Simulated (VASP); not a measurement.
# ScZn (Pm-3m) in VASP: a series of runs, part 2 of 2

VASP 6.6.1. Earlier steps stand in the parts before.

## (3) Relaxation of cell and atoms, PBEsol, target pressure 1 GPa, at which the enthalpy is minimised

The input, INCAR:

```
SYSTEM = ScZn
PREC     = Accurate       ! precision mode
ENCUT    = 600            ! plane-wave cutoff, eV
EDIFF    = 1E-6           ! SCF threshold, eV
ISMEAR   = -1             ! smearing method
SIGMA    = 0.1            ! smearing width, eV
LREAL    = .FALSE.        ! projectors in reciprocal space
LASPH    = .TRUE.         ! aspherical terms in the spheres
NELM     = 80             ! most SCF steps
ALGO     = Normal         ! electronic algorithm
ISIF     = 3              ! what is computed and relaxed
LWAVE    = .FALSE.        ! write WAVECAR
LCHARG   = .FALSE.        ! write CHGCAR
GGA      = PS             ! functional
IBRION   = 2              ! ionic algorithm
NSW      = 100            ! ionic steps
EDIFFG   = -0.002         ! ionic threshold
PSTRESS  = 10.0
```

The input, KPOINTS:

```
Automatic mesh
0
G
  14 14 14
  0 0 0
```

The input, POSCAR:

```
ScZn
1.0
    3.3016382201      0.0000000000      0.0000000000
    0.0000000000      3.3016382201      0.0000000000
    0.0000000000      0.0000000000      3.3016382201
Sc Zn
1 1
Direct
    0.0000000000      0.0000000000      0.0000000000
    0.5000000000      0.5000000000      0.5000000000
```

Potentials or basis: VASP PAW PBE potentials, release 64 (Sc_sv, Zn).

On the command line:

```
> cat potpaw_PBE.64/Sc_sv/POTCAR potpaw_PBE.64/Zn/POTCAR > POTCAR
> mpirun -np 1 vasp_std > vasp.out
```

OUTCAR:

```text
SYSTEM = ScZn
   PREC = Accurate
   ENCUT = 600
   EDIFF = 1E-6
   ISMEAR = -1
   LREAL = .FALSE.
   LASPH = .TRUE.
   NELM = 80
   ISIF = 3
   GGA = PS
   IBRION = 2
   NSW = 100
   EDIFFG = -0.002
   PSTRESS = 10.0

 ion  position               nearest neighbor table
   1  0.000  0.000  0.000-   2 2.86   2 2.86   2 2.86   2 2.86   2 2.86   2 2.86   2 2.86   2 2.86

   2  0.500  0.500  0.500-   1 2.86   1 2.86   1 2.86   1 2.86   1 2.86   1 2.86   1 2.86   1 2.86

  LATTYP: Found a simple cubic cell.
 ALAT       =     3.3016382201

  Lattice vectors:

 A1 = (   3.3016382201,   0.0000000000,   0.0000000000)
 A2 = (   0.0000000000,   3.3016382201,   0.0000000000)
 A3 = (   0.0000000000,   0.0000000000,   3.3016382201)

Analysis of symmetry for initial positions (statically):
=====================================================================
 Subroutine PRICEL returns:
 Original cell was already a primitive cell.

 Routine SETGRP: Setting up the symmetry group for a
 simple cubic supercell.

 Subroutine GETGRP returns: Found 48 space group operations
 (whereof 48 operations were pure point group operations)
 out of a pool of 48 trial point group operations.

The static configuration has the point symmetry O_h .

Analysis of symmetry for dynamics (positions and initial velocities):
=====================================================================
 Subroutine PRICEL returns:
 Original cell was already a primitive cell.

 Routine SETGRP: Setting up the symmetry group for a
 simple cubic supercell.

 Subroutine GETGRP returns: Found 48 space group operations
 (whereof 48 operations were pure point group operations)
 out of a pool of 48 trial point group operations.

The dynamic configuration has the point symmetry O_h .

 Subroutine INISYM returns: Found 48 space group operations
 (whereof 48 operations are pure point group operations),
 and found     1 'primitive' translations

----------------------------------------------------------------------------------------

                                     Primitive cell

[... 134 lines left out ...]
  ---------------------------------------------------
  ext. energy  EPLUGINS =         0.00000000
  ---------------------------------------------------
  free energy    TOTEN  =        -8.99270991 eV

  energy without entropy =       -8.93324961  energy(sigma->0) =       -8.96297976

------------------------ aborting loop because EDIFF is reached ----------------------------------------

  FORCE on cell =-STRESS in cart. coord.  units (eV):
  Direction    XX          YY          ZZ          XY          YZ          ZX
  --------------------------------------------------------------------------------------
  -------------------------------------------------------------------------------------
  Total        0.0336855      0.0336855      0.0336855     -0.0000000     -0.0000000      0.0000000
  in kB        1.4995657      1.4995657      1.4995657     -0.0000000     -0.0000000      0.0000000
  external PRESSURE =      -8.5004343 kB  Pullay stress =      10.0000000 kB
[... 63 lines left out ...]
--------------------------------------- Ionic step        3  -------------------------------------------

 number of electron      23.0000016 magnetization

 Free energy of the ion-electron system (eV)
  ---------------------------------------------------
  ext. energy  EPLUGINS =         0.00000000
  ---------------------------------------------------
  free energy    TOTEN  =        -8.99150037 eV

  energy without entropy =       -8.93211347  energy(sigma->0) =       -8.96180692

 E-fermi :   3.8410     XC(G=0): -11.1806

 val. band max:        3.8367552966   @ k =   0.1429   0.1429   0.0000
 cond. band min:       3.8546952919   @ k =   0.1429   0.1429   0.0714
 fundamental gap:      0.0179399954
 Fermi energy:         3.8410027223

 k-point     1 :       0.0000    0.0000    0.0000
  band No.  band energies     occupation
      1     -45.4357      2.00000
      2     -24.0701      2.00000
      3     -24.0701      2.00000
      4     -24.0701      2.00000
      5      -3.9877      2.00000
      6      -3.4040      2.00000
      7      -3.4040      2.00000
      8      -3.0710      2.00000
      9      -3.0710      2.00000
     10      -3.0710      2.00000
     11       3.9372      0.55306
     12       3.9372      0.55306
     13       6.9676      0.00000
     14       6.9676      0.00000
[... 401 lines left out ...]
      2     -24.2373      2.00000
      3     -24.1365      2.00000
      4     -24.0474      2.00000
      5      -3.3074      2.00000
      6      -3.2526      2.00000
      7      -3.1514      2.00000
      8      -3.1225      2.00000
      9      -3.0979      2.00000
     10      -1.4478      2.00000
     11       2.2259      2.00000
     12       4.0871      0.15729
     13       4.9322      0.00004
     14       5.6322      0.00000
     15       6.5714      0.00000

 [... further k-points ...]

------------------------ aborting loop because EDIFF is reached ----------------------------------------

  FORCE on cell =-STRESS in cart. coord.  units (eV):
  Direction    XX          YY          ZZ          XY          YZ          ZX
  --------------------------------------------------------------------------------------
  -------------------------------------------------------------------------------------
  Total        0.2256620      0.2256620      0.2256620     -0.0000000      0.0000000      0.0000000
  in kB       10.1384570     10.1384570     10.1384570     -0.0000000      0.0000000      0.0000000
  external PRESSURE =       0.1384570 kB  Pullay stress =      10.0000000 kB
[... 21 lines left out ...]
  energy  without entropy=       -8.9321134652  energy(sigma->0) =       -8.96180692

  enthalpy is  TOTEN    =        -8.7689201244 eV   P V=        0.2225802503

 reached required accuracy - stopping structural energy minimisation
```

OSZICAR:

```text
N       E                     dE             d eps       ncg     rms          rms(c)
DAV:   1     0.169574154827E+03    0.16957E+03   -0.11975E+04  3616   0.210E+03
[... 21 lines left out ...]
       N       E                     dE             d eps       ncg     rms          rms(c)
DAV:   1    -0.899790409263E+01   -0.76347E-02   -0.11995E-01  4188   0.589E+00    0.588E-01
DAV:   2    -0.899213811568E+01    0.57660E-02   -0.26153E-02  4552   0.289E+00    0.177E-01
DAV:   3    -0.899165862550E+01    0.47949E-03   -0.16716E-03  4944   0.625E-01    0.880E-02
DAV:   4    -0.899155570381E+01    0.10292E-03   -0.91779E-05  4944   0.152E-01    0.519E-02
DAV:   5    -0.899150004173E+01    0.55662E-04   -0.48166E-05  4582   0.908E-02    0.422E-03
DAV:   6    -0.899150037469E+01   -0.33296E-06   -0.38389E-06  3240   0.212E-02
   3 F= -.87689201E+01 E0= -.87392267E+01  d E =-.845447E-03
```

CONTCAR:

```text
ScZn
   1.00000000000000
     3.2915394879952666    0.0000000000000000    0.0000000000000000
    -0.0000000000000000    3.2915394879952666    0.0000000000000000
    -0.0000000000000000   -0.0000000000000000    3.2915394879952666
  Sc              Zn
     1     1
Direct
     0.0000000000000000    0.0000000000000000    0.0000000000000000
     0.5000000000000000    0.5000000000000000    0.5000000000000000

  0.00000000E+00  0.00000000E+00  0.00000000E+00
  0.00000000E+00  0.00000000E+00  0.00000000E+00
```

Wall time 2.6 min (1 thread of Intel Xeon Platinum 8259CL at 2.50GHz (Skylake/Cascade Lake), shared host); peak memory 0.23 GiB.

What came out:

* Free energy: -8.9915 eV
* Relaxed volume: 17.83 Å³/atom
* Relaxed cell: a = 3.292 Å, b = 3.292 Å, c = 3.292 Å, α = 90.00°, β = 90.00°, γ = 90.00°
* Space group after relaxing (to 0.1 Å): Pm-3m (No. 221)
* Energy change on relaxing (the run minimises the enthalpy): +0.6 meV/atom
* Ionic steps: 3
* Pressure after relaxing: 1.0 GPa
* Band gap on the k mesh: zero (an odd number of electrons rules out a gap without spin polarisation)

Step by step:
```tsv
step	energy change (eV)	largest force (eV/Å)	pressure (GPa)	volume (Å³)
1	0.0000	0.0000	0.15	35.99
2	0.0024	0.0000	1.64	35.50
3	0.0012	0.0000	1.01	35.66
```

Final structure:
```
Sc Zn
1.0
     3.29154    0.00000    0.00000
     0.00000    3.29154    0.00000
     0.00000    0.00000    3.29154
Sc Zn
1 1
Direct
  0.00000 0.00000 0.00000
  0.50000 0.50000 0.50000
```

Caveat: the cell is relaxed towards a set pressure, so the run minimises the enthalpy, not the energy; the PAW data sets were made with another functional, which shifts forces and pressure a little.

## (4) Relaxation of cell and atoms, PBEsol, target pressure 2 GPa, at which the enthalpy is minimised

The input, INCAR:

```
SYSTEM = ScZn
PREC     = Accurate       ! precision mode
ENCUT    = 600            ! plane-wave cutoff, eV
EDIFF    = 1E-6           ! SCF threshold, eV
ISMEAR   = -1             ! smearing method
SIGMA    = 0.1            ! smearing width, eV
LREAL    = .False.        ! projectors in reciprocal space
LASPH    = .True.         ! aspherical terms in the spheres
NELM     = 80             ! most SCF steps
ALGO     = Normal         ! electronic algorithm
ISIF     = 3              ! what is computed and relaxed
LWAVE    = .False.        ! write WAVECAR
LCHARG   = .False.        ! write CHGCAR
GGA      = PS             ! functional
IBRION   = 2              ! ionic algorithm
NSW      = 100            ! ionic steps
EDIFFG   = -0.002         ! ionic threshold
PSTRESS  = 20.0
```

The input, KPOINTS:

```
Automatic mesh
0
Gamma
  14 14 14
  0 0 0
```

POSCAR is that of step 3.

On the command line:

```
> cat potpaw_PBE.64/Sc_sv/POTCAR potpaw_PBE.64/Zn/POTCAR > POTCAR
> mpirun -np 1 vasp_std > vasp.out
```

Run time: 3.3 min. Hardware: 1 thread of Intel Xeon Platinum 8259CL at 2.50GHz (Skylake/Cascade Lake), shared host; peak memory 0.23 GiB.

It converged, with:

```yaml
Free_energy: -8.9876 eV
Relaxed_volume: 17.62 Å³/atom
Relaxed_cell: a = 3.279 Å, b = 3.279 Å, c = 3.279 Å, α = 90.00°, β = 90.00°, γ = 90.00°
Space_group_after_relaxing_to_0.1_Å: Pm-3m (No. 221)
Energy_change_on_relaxing_the_run_minimises_the_enthalpy: +2.6 meV/atom
Ionic_steps: 5
Pressure_after_relaxing: 2.0 GPa
Band_gap_on_the_k_mesh: zero (an odd number of electrons rules out a gap without spin polarisation)
```

The path:
| step | energy change (eV) | largest force (eV/Å) | pressure (GPa) | volume (Å³) |
| --- | --- | --- | --- | --- |
| 1 | 0.0000 | 0.0000 | 0.15 | 35.99 |
| 2 | 0.0101 | 0.0000 | 2.81 | 34.92 |
| 3 | 0.0049 | 0.0000 | 1.91 | 35.26 |
| 4 | 0.0053 | 0.0000 | 2.07 | 35.23 |
| 5 | 0.0051 | 0.0000 | 1.99 | 35.24 |

Final structure:
```
Sc Zn
1.0
     3.27864    0.00000    0.00000
     0.00000    3.27864    0.00000
     0.00000    0.00000    3.27864
Sc Zn
1 1
Direct
  0.00000 0.00000 0.00000
  0.50000 0.50000 0.50000
```

Levels at points of the mesh, in eV from the Fermi level:
| k point | band 8 | band 9 | band 10 | band 11 | band 12 | band 13 | band 14 | band 15 |
| --- | --- | --- | --- | --- | --- | --- | --- | --- |
| (0.00, 0.00, 0.00) | -6.93 | -6.93 | -6.93 | 0.09 | 0.09 | 3.17 | 3.17 | 3.17 |
| (0.50, 0.00, 0.00) | -7.00 | -6.90 | -4.45 | -3.74 | 0.38 | 1.30 | 1.30 | 3.20 |
| (0.50, 0.50, 0.00) | -7.07 | -6.73 | -3.65 | -0.57 | -0.57 | 0.31 | 2.30 | 2.30 |
| (0.50, 0.50, 0.50) | -6.73 | -6.73 | -1.81 | -1.81 | -1.81 | 1.02 | 4.02 | 4.02 |

Caveat: the cell is relaxed towards a set pressure, so the run minimises the enthalpy, not the energy; the PAW data sets were made with another functional, which shifts forces and pressure a little.

## (5) Relaxation of cell and atoms, PBEsol, target pressure 4 GPa, at which the enthalpy is minimised

The input, INCAR:

```
PREC = Accurate
ENCUT = 600
EDIFF = 1E-6
ISMEAR = -1
SIGMA = 0.1
LREAL = False
LASPH = True
NELM = 100
ALGO = Normal
ISIF = 3
LWAVE = False
LCHARG = False
GGA = PS
IBRION = 2
NSW = 100
EDIFFG = -0.002
PSTRESS = 40.0
```

The input, KPOINTS:

```
regular mesh
0
Gamma
  14 14 14
```

POSCAR is that of step 4.

Potentials or basis: VASP PAW PBE potentials, release 64 (Sc_sv, Zn).

On the command line:

```
> cat potpaw_PBE.64/Sc_sv/POTCAR potpaw_PBE.64/Zn/POTCAR > POTCAR
> mpirun -np 1 vasp_std > vasp.out
```

OUTCAR:

```text
PREC = Accurate
   ENCUT = 600
   EDIFF = 1E-6
   ISMEAR = -1
   LREAL = False
   LASPH = True
   NELM = 100
   ISIF = 3
   GGA = PS
   IBRION = 2
   NSW = 100
   EDIFFG = -0.002
   PSTRESS = 40.0

 ion  position               nearest neighbor table
   1  0.000  0.000  0.000-   2 2.86   2 2.86   2 2.86   2 2.86   2 2.86   2 2.86   2 2.86   2 2.86

   2  0.500  0.500  0.500-   1 2.86   1 2.86   1 2.86   1 2.86   1 2.86   1 2.86   1 2.86   1 2.86

  LATTYP: Found a simple cubic cell.
 ALAT       =     3.3016382201

  Lattice vectors:

 A1 = (   3.3016382201,   0.0000000000,   0.0000000000)
 A2 = (   0.0000000000,   3.3016382201,   0.0000000000)
 A3 = (   0.0000000000,   0.0000000000,   3.3016382201)

Analysis of symmetry for initial positions (statically):
=====================================================================
 Subroutine PRICEL returns:
 Original cell was already a primitive cell.

 Routine SETGRP: Setting up the symmetry group for a
 simple cubic supercell.

 Subroutine GETGRP returns: Found 48 space group operations
 (whereof 48 operations were pure point group operations)
 out of a pool of 48 trial point group operations.

The static configuration has the point symmetry O_h .
[... 172 lines left out ...]
  external PRESSURE =     -38.5004343 kB  Pullay stress =      40.0000000 kB
[... 63 lines left out ...]
--------------------------------------- Ionic step        3  -------------------------------------------

 number of electron      23.0000016 magnetization

 Free energy of the ion-electron system (eV)
  ---------------------------------------------------
  ext. energy  EPLUGINS =         0.00000000
  ---------------------------------------------------
  free energy    TOTEN  =        -8.97432843 eV

  energy without entropy =       -8.91517586  energy(sigma->0) =       -8.94475214

 E-fermi :   4.0442     XC(G=0): -11.3358

 val. band max:        4.0398207421   @ k =   0.1429   0.1429   0.0000
 cond. band min:       4.0578914704   @ k =   0.1429   0.1429   0.0714
 fundamental gap:      0.0180707283
 Fermi energy:         4.0441776435

 k-point     1 :       0.0000    0.0000    0.0000
  band No.  band energies     occupation
      1     -45.1387      2.00000
      2     -23.7701      2.00000
      3     -23.7701      2.00000
      4     -23.7701      2.00000
      5      -3.9159      2.00000
      6      -3.2754      2.00000
      7      -3.2754      2.00000
      8      -2.9142      2.00000
      9      -2.9142      2.00000
     10      -2.9142      2.00000
     11       4.1352      0.57389
     12       4.1352      0.57389
     13       7.2915      0.00000
     14       7.2915      0.00000
[... 401 lines left out ...]
      2     -23.9581      2.00000
      3     -23.8447      2.00000
      4     -23.7446      2.00000
      5      -3.1717      2.00000
      6      -3.1082      2.00000
      7      -3.0000      2.00000
      8      -2.9720      2.00000
      9      -2.9426      2.00000
     10      -1.3033      2.00000
     11       2.4163      2.00000
     12       4.2981      0.14634
     13       5.1642      0.00003
     14       5.8914      0.00000
     15       6.8756      0.00000

 [... further k-points ...]

------------------------ aborting loop because EDIFF is reached ----------------------------------------

  FORCE on cell =-STRESS in cart. coord.  units (eV):
  Direction    XX          YY          ZZ          XY          YZ          ZX
  --------------------------------------------------------------------------------------
  -------------------------------------------------------------------------------------
  Total        0.8624230      0.8624230      0.8624230      0.0000000      0.0000000      0.0000000
  in kB       40.0100988     40.0100988     40.0100988      0.0000000      0.0000000      0.0000000
  external PRESSURE =       0.0100988 kB  Pullay stress =      40.0000000 kB
[... 21 lines left out ...]
  energy  without entropy=       -8.9151758606  energy(sigma->0) =       -8.94475214

  enthalpy is  TOTEN    =        -8.1121231329 eV   P V=        0.8622052926

 reached required accuracy - stopping structural energy minimisation
```

OSZICAR:

```text
N       E                     dE             d eps       ncg     rms          rms(c)
DAV:   1     0.169574154827E+03    0.16957E+03   -0.11975E+04  3616   0.210E+03
DAV:   2    -0.313824693600E+01   -0.17271E+03   -0.17151E+03  3649   0.491E+02
DAV:   3    -0.101077394042E+02   -0.69695E+01   -0.68731E+01  5524   0.113E+02
[... 25 lines left out ...]
DAV:   4    -0.897547814807E+01    0.22149E-02   -0.17947E-03  4902   0.699E-01    0.242E-01
DAV:   5    -0.897432165704E+01    0.11565E-02   -0.10145E-03  4519   0.427E-01    0.208E-02
DAV:   6    -0.897432716699E+01   -0.55100E-05   -0.78727E-05  4031   0.950E-02    0.132E-02
DAV:   7    -0.897432925129E+01   -0.20843E-05   -0.98441E-06  3963   0.293E-02    0.551E-03
DAV:   8    -0.897432842553E+01    0.82576E-06   -0.44982E-06  3931   0.257E-02
   3 F= -.81121231E+01 E0= -.80825469E+01  d E =-.179541E-01
```

CONTCAR:

```text
ScZn
   1.00000000000000
     3.2565200655907285    0.0000000000000000    0.0000000000000000
    -0.0000000000000000    3.2565200655907285    0.0000000000000000
    -0.0000000000000000   -0.0000000000000000    3.2565200655907285
  Sc              Zn
     1     1
Direct
     0.0000000000000000    0.0000000000000000    0.0000000000000000
     0.5000000000000000    0.5000000000000000    0.5000000000000000

  0.00000000E+00  0.00000000E+00  0.00000000E+00
  0.00000000E+00  0.00000000E+00  0.00000000E+00
```

It took 2.8 min on 1 thread of Intel Xeon Platinum 8259CL at 2.50GHz (Skylake/Cascade Lake), shared host; peak memory 0.23 GiB.

Results:

```yaml
Free_energy: -8.9743 eV
Relaxed_volume: 17.27 Å³/atom
Relaxed_cell: a = 3.257 Å, b = 3.257 Å, c = 3.257 Å, α = 90.00°, β = 90.00°, γ = 90.00°
Space_group_after_relaxing_to_0.1_Å: Pm-3m (No. 221)
Energy_change_on_relaxing_the_run_minimises_the_enthalpy: +9.2 meV/atom
Ionic_steps: 3
Pressure_after_relaxing: 4.0 GPa
Band_gap_on_the_k_mesh: zero (an odd number of electrons rules out a gap without spin polarisation)
```

Step by step:
| step | energy change (eV) | largest force (eV/Å) | pressure (GPa) | volume (Å³) |
| --- | --- | --- | --- | --- |
| 1 | 0.0000 | 0.0000 | 0.15 | 35.99 |
| 2 | 0.0423 | 0.0000 | 6.33 | 33.78 |
| 3 | 0.0184 | 0.0000 | 4.00 | 34.54 |

Final structure:
```
CELL_PARAMETERS angstrom
3.25652 0.00000 0.00000
0.00000 3.25652 0.00000
0.00000 0.00000 3.25652
ATOMIC_POSITIONS crystal
Sc 0.00000 0.00000 0.00000
Zn 0.50000 0.50000 0.50000
```

Caveat: the cell is relaxed towards a set pressure, so the run minimises the enthalpy, not the energy; the PAW data sets were made with another functional, which shifts forces and pressure a little.

## (6) The runs side by side

```tsv
task	cell	cutoff (eV)	gap on the mesh (eV)	pressure (GPa)
single point	a = 3.302 Å, 2 atoms	520	none	0.2
relaxation of cell and atoms	relaxed to 1 GPa from a = 3.302 Å, 2 atoms	600	none	1.0
relaxation of cell and atoms	relaxed to 2 GPa from a = 3.302 Å, 2 atoms	600	none	2.0
relaxation of cell and atoms	relaxed to 4 GPa from a = 3.302 Å, 2 atoms	600	none	4.0
```

Alike in all rows: level PBEsol; potentials or basis VASP PAW PBE potentials, release 64 (Sc_sv, Zn); no spin polarisation; k mesh 14 × 14 × 14; smearing fermi-dirac 0.1 eV.

Caveats: the PAW data sets were made with another functional, which shifts forces and pressure a little; the cell is relaxed towards a set pressure, so the run minimises the enthalpy, not the energy (at least some runs).

Absolute energies hang on the potentials; compare differences alone.
